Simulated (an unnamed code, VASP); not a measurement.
# AlN: VASP beside the unnamed code, part 2 of 2

Wanted: the spread between two codes on one cell, functional and k mesh. The cell is taken from a series of runs on this material, whose earlier steps may have relaxed, scaled, displaced or heated it; both programs get it as it stands.

VASP 6.6.1 and the unnamed code.

So far: Starting point; VASP: relaxation of cell and atoms, r2SCAN with rVV10.

**3. The unnamed code: relaxation of cell and atoms, r2SCAN with rVV10**

Level of this step: the unnamed code beside VASP: Kohn-Sham DFT, plane waves, r2SCAN with rVV10 (unnamed code).

Unnamed-code runs on PAW files that the input asks for by source.

The same cell, functional, mesh and smearing now go to the unnamed code, which takes its cutoff from its data sets.

File input.yaml:

```yaml
crystal:
  lattice:
    - [3.113, 0.0, 0.0]
    - [-1.5565, 2.695937082, 0.0]
    - [0.0, 0.0, 4.981]
  atoms:
    - { symbol: Al, position: [0.3333333333, 0.6666666667, 0.0] }
    - { symbol: Al, position: [0.6666666667, 0.3333333333, 0.5] }
    - { symbol: "N", position: [0.3333333333, 0.6666666667, 0.38] }
    - { symbol: "N", position: [0.6666666667, 0.3333333333, 0.88] }
kpoints:
  mp_grid: { grid: [9, 9, 4] }
hamiltonian:
  xc: r2scan
  pseudopotentials: { kind: paw, source: dft }
  dispersion: rvv10
scf:
  occupations: { method: fermi_dirac, width: 0.02 }
relax:
  f_tol: 0.01
  max_steps: 60
  cell: {}
```

Started as:

```console
dft run input.yaml --threads 8 --pin off --max-ram 18432MiB --backend cpu --events-out ev --progress --plain --runs-dir out
```

Numbers of over 12 decimals in the logs are rounded to 6 here.

The program printed:

```text
The last accepted step is kept in <dir> (removed where the run ends without a failure and the disk answers)
Engine: dft, aarch64-unknown-linux-gnu
Pseudopotentials: kind: paw
Pseudopotential: Al, paw, valence charge 11, recommended cutoff 900 eV (normal), Al.paw
Pseudopotential: N, paw, valence charge 5, recommended cutoff 870 eV (normal), N.paw
Functional definition: r2SCAN+rVV10
  parameter k0 = 0.174
  parameter k1 = 0.065
  parameter a1 = 4.9479
  exchange = r2scan_x(k0 = k0, k1 = k1, a1 = a1)
  correlation = r2scan_c + rvv10(11.95, 0.0093)
Crystal: 4 atoms, lattice volume = 41.803 Å³
Basis set: ecut = 900 eV, 2587 PW (Γ), exchange–correlation on 144×144×240 points (64 copies of the dense FFT grid, shifted against one another)
Bands: 20, of which v1, the nominal top of the filled ones, is band 16 counted from 1 (15 counted from 0)
Symmetry: 12 space group operations
Space group: P63mc (ITA 186), of the structure as read, at distance tolerance 3.5e-5 Å
k-points: 36 of 324 (time reversal used)
Non-local potential: Al, projectors of the file, l = 0: 2, l = 1: 2, l = 2: 1
Non-local potential: N, projectors of the file, l = 0: 2, l = 1: 2, l = 2: 1, l = 3: 1
PAW form: soft (Blöchl's): semilocal exchange-correlation on the pseudo side does not see the compensation charge
rVV10 density: all electrons in the spheres
PAW frozen core: Al, regenerated for the run's functional (the file was generated under x = pbe(κ = 0.804, μ = 0.219515), c = pbe(β = 0.066725))
PAW frozen core: N, regenerated for the run's functional (the file was generated under x = pbe(κ = 0.804, μ = 0.219515), c = pbe(β = 0.066725))
PAW one-centre angular grid: Al, 302 points (default); XC on 160 Gauss nodes
PAW one-centre angular grid: N, 302 points (default); XC on 160 Gauss nodes
Initial density: superposition of atomic densities (chi_scale 0.1, normalization cell, long waves kept (reshape's long-wave potential 0.00 eV rms))
Initial wavefunctions: pseudopotential atomic-orbital guess
Functional: x = r2scan, c = r2scan + rvv10(b = 11.95, C = 0.0093); τ floored in thin density (d = 2e-4 eV/Å³)
SCF iter   1: F=—  HF=-5643.777153 eV  |F-HF|=—  |Δ(HF+E_count)|=         —  Δρ=1.18e-1  dr2=6.18e0  dr2_τ=2.20e0  ethr=3.10e-3  ⟨swp⟩=6.8  Hψ=3964  notcnv=0
preconditioner: auto → none  [insulator: Δε(μ)=5.291 eV  Ē_g=14.867 eV  σ=0.020 eV  W_gap=1.00  n_scr=10 (ndim 8)  ℏωp=23.0 eV  f_vac=0.000  D(μ)=0.00/eV (n_scr^D=0)  ε∞_Penn≈3.4]
SCF iter   2: F=—  HF=-5642.754799 eV  |F-HF|=—  |Δ(HF+E_count)|=    1.02e0  Δρ=5.21e-2  dr2=5.26e-1  dr2_τ=1.02e0  ethr=3.10e-3  ⟨swp⟩=4.3  Hψ=2006  notcnv=0
SCF iter   3: F=—  HF=-5642.826444 eV  |F-HF|=—  |Δ(HF+E_count)|=   7.16e-2  Δρ=2.00e-2  dr2=1.01e-1  dr2_τ=2.41e-2  ethr=1.64e-3  ⟨swp⟩=2.0  Hψ=1147  notcnv=0
SCF iter   4: F=—  HF=-5642.854544 eV  |F-HF|=—  |Δ(HF+E_count)|=   2.81e-2  Δρ=5.97e-3  dr2=6.44e-3  dr2_τ=1.36e-3  ethr=3.16e-4  ⟨swp⟩=3.0  Hψ=1315  notcnv=0
SCF iter   5: F=—  HF=-5642.856432 eV  |F-HF|=—  |Δ(HF+E_count)|=   1.89e-3  Δρ=8.59e-4  dr2=9.26e-5  dr2_τ=5.99e-5  ethr=2.01e-5  ⟨swp⟩=3.2  Hψ=1438  notcnv=0
SCF iter   6: F=—  HF=-5642.856509 eV  |F-HF|=—  |Δ(HF+E_count)|=   7.64e-5  Δρ=1.44e-4  dr2=7.69e-6  dr2_τ=5.57e-7  ethr=2.89e-7  ⟨swp⟩=3.0  Hψ=1296  notcnv=0
SCF iter   7: F=-5642.856509 eV  HF=-5642.856509 eV  |F-HF|=2.57e-8  |Δ(HF+E_count)|=   4.75e-7  Δρ=1.35e-5  dr2=8.67e-8  dr2_τ=1.43e-9  ethr=3.13e-10  ⟨swp⟩=4.2  Hψ=3289  notcnv=0
SCF 1 converged in 7 iterations: F = -5642.856509 eV  dr2 = 8.67e-8
  greatest PAW one-centre occupation: 0.989 electrons in one spin orbital (limit 2), on the Al atom at site 1 (counted from 0), in its partial waves of l = 0
relax step   1: F+E_penalty+E_count = -5642.85650896 eV  Δ(F+E_penalty+E_count) = +0.000e0 eV  max|allowed force component| = 1.238e-1 eV/Å  Δτ_max = 0.0000 Å  P = -1.416 GPa  Ω = 41.803 Å³  (7 SCF iters, dr2 threshold 1.00e-7 eV, accepted)
[...]
relax step   3: F+E_penalty+E_count = -5642.85869589 eV  Δ(F+E_penalty+E_count) = -6.122e-4 eV  max|allowed force component| = 1.351e-2 eV/Å  Δτ_max = 0.0039 Å  P = -0.516 GPa  Ω = 41.612 Å³  energy of the carried Pulay correction = +1.184e-5 eV  (4 SCF iters, dr2 threshold 4.00e-7 eV, accepted)
[...]
relax step   4: F+E_penalty+E_count = -5642.85902792 eV  Δ(F+E_penalty+E_count) = -3.320e-4 eV  max|allowed force component| = 4.760e-3 eV/Å  Δτ_max = 0.0006 Å  P = -0.053 GPa  Ω = 41.527 Å³  energy of the carried Pulay correction = +1.713e-5 eV  (4 SCF iters, dr2 threshold 4.00e-7 eV, accepted)
[...]
relax step   5: F+E_penalty+E_count = -5642.85903763 eV  Δ(F+E_penalty+E_count) = -9.712e-6 eV  max|allowed force component| = 6.832e-5 eV/Å  Δτ_max = 0.0000 Å  P = -0.002 GPa  Ω = 41.516 Å³  energy of the carried Pulay correction = +1.782e-5 eV  (3 SCF iters, dr2 threshold 7.78e-8 eV, accepted)
[...]
relax step   6: F+E_penalty+E_count = -5642.85901940 eV  Δ(F+E_penalty+E_count) = +1.823e-5 eV  max|allowed force component| = 1.351e-5 eV/Å  Δτ_max = 0.0000 Å  P = -0.001 GPa  Ω = 41.516 Å³  stress off target by 1.79e-3 GPa  SCF on the basis re-selected at this cell (its energy is not comparable with the rows above)  (6 SCF iters)
basis re-selected at this cell: Δ(F+E_penalty+E_count) = +1.823e-5 eV, ΔP = +0.001 GPa vs the last step (what re-selecting the basis moved, of the pressure what is left beyond the Pulay correction that the steps carried, after the strain that the cell walked since its last selection, with what the two solves' SCF thresholds leave and, on support functions, any second-order correction that the steps lacked; it is no m [...]
SCF converged after 6 iterations
Free energy (F): -5642.859019 eV
Harris-Foulkes:  -5642.859019 eV  (|F-HF|=9.09e-13)
Internal energy: -5642.859019 eV  (E = F + TS)
E sigma→0 (E₀):  -5642.859019 eV
Fermi energy:    11.031745 eV
--- Per-component energies (eV) ---
  E_band       = -990.450865
  E_kinetic    = 845.749128
  E_local      = -5077.985858  (includes V_loc(G=0)·N_el)
  E_nonlocal   = 746.982328
  E_hartree    = 1509.676592
  E_xc         = -276.908061
  E_vxc        = -403.295593  (∫ρ·V_xc dr)
  E_paw        = -893.001972  (= ΣΔE_a)
  E_vpaw       = -149.394083  (= ΣTr[D̂ρ^β])
  E_aug_tail   = -0.000019  (compensation charges beyond the density's cutoff)
  E_vtau       = 28.140042  (kinetic-family band-sum trace: ∫τ·v_τ [+ j·A + Jᵃ·Aᵃ] dr)
  E_ewald      = -2497.260211
  E_core_change = -0.110947  (= ΣΔE_core)
  E_smearing   = -0.000000  (= −TS)
  E_closure    = 0.000000  (closes the sum)
  Σ components = -5642.859019   (vs F -5642.859019, Δ=0.00e0)
--- Forces (eV/Å), atoms counted from 1 ---
  atom   1  Al    -0.00000000    -0.00000000    -0.00003722
  atom   2  Al    -0.00000000     0.00000000    -0.00003722
  atom   3  N      0.00000000     0.00000000    -0.00001019
  atom   4  N     -0.00000000    -0.00000000    -0.00001019
  max |Σ_I F_I| component: 9.48e-5 eV/Å
--- Stress (GPa, compression-positive) ---
       -0.001786       0.000000       0.000000
        0.000000      -0.001786       0.000000
        0.000000       0.000000      -0.000657
  P = ⅓ Tr σ = -0.0014 GPa (-0.014 kbar)
--- Relaxed structure (5 steps of the walk, 5 accepted, 1 SCFs on fresh bases) ---
  F+E_penalty+E_count = -5642.85901940 eV   max|allowed force component| = 1.351e-5 eV/Å   (the final SCF, on the basis selected at the relaxed cell)
  cell:  # Å, volume = 41.5161 Å³
    - [3.104597, 3.1097239361014003e-19, 0]
    - [-1.552299, 2.688660, 0]
    - [0, 0, 4.973652]
  atoms:
    - { symbol: Al, position: [0.333333, 0.666667, -0.000848039] }
    - { symbol: Al, position: [0.666667, 0.333333, 0.499152] }
    - { symbol: N, position: [0.333333, 0.666667, 0.380848] }
    - { symbol: N, position: [0.666667, 0.333333, 0.880848] }
```

It took 13 s on 8 threads of Arm Neoverse V2, shared host; peak memory 0.72 GiB.

The column dr2 measures how far the density is from self-consistency, as an energy; F and HF (Harris–Foulkes) agree once it is small.

**4. Comparison**

Known differences besides the potentials themselves: VASP keeps PBE cores, the unnamed code makes them for the functional; the data sets hold 32 valence electrons in the unnamed code (on PAW files that the input asks for by source) and 16 in VASP; the cutoff is 900 eV in the unnamed code and 660 eV in VASP; the unnamed code adds a Pulay correction to the stress that steers its cell, VASP none. Total energies have different zeros and are not compared.

The two programs side by side:

| quantity | unnamed code | VASP | difference |
| --- | --- | --- | --- |
| volume (Å³) | 41.52 | 41.41 | +0.25 % |
| edge a after relaxation, in the typed setting (Å) | 3.105 | 3.102 | +0.09 % |
| edge c after relaxation, in the typed setting (Å) | 4.974 | 4.970 | +0.08 % |

**5. What came out**

* difference in volume (relaxation of cell and atoms, r2SCAN with rVV10): 0.25 %

**Reading.** The difference in volume is 0.25 % (relaxation of cell and atoms, r2SCAN with rVV10), within the 1.2 % picked in this series as the mark of a large difference, as far as the stopping tolerances let one tell. The data sets hold unlike numbers of valence electrons (32 in the unnamed code and 16 in VASP), so part of the differences may come from the potentials. 1 further pair of this series is not shown here. Such differences can come from data sets, numerical settings and the points named under the comparisons, not from the functional's error against experiment.

[Lines on the potential files, build, host, timing and source positions are cut from VASP's logs without a mark.]

[Logs are printed without paths, hosts, clocks, repeated set-up lines and the standing remarks that a program may print on its own settings, such as how far it seeks lower states.]

[Hosts, paths, dates, database ids (printed as entryN), source tags and the programs' standing remarks are cut or masked in the printed files.]

[VASP runs that did not converge can be left out without a line of their own.]
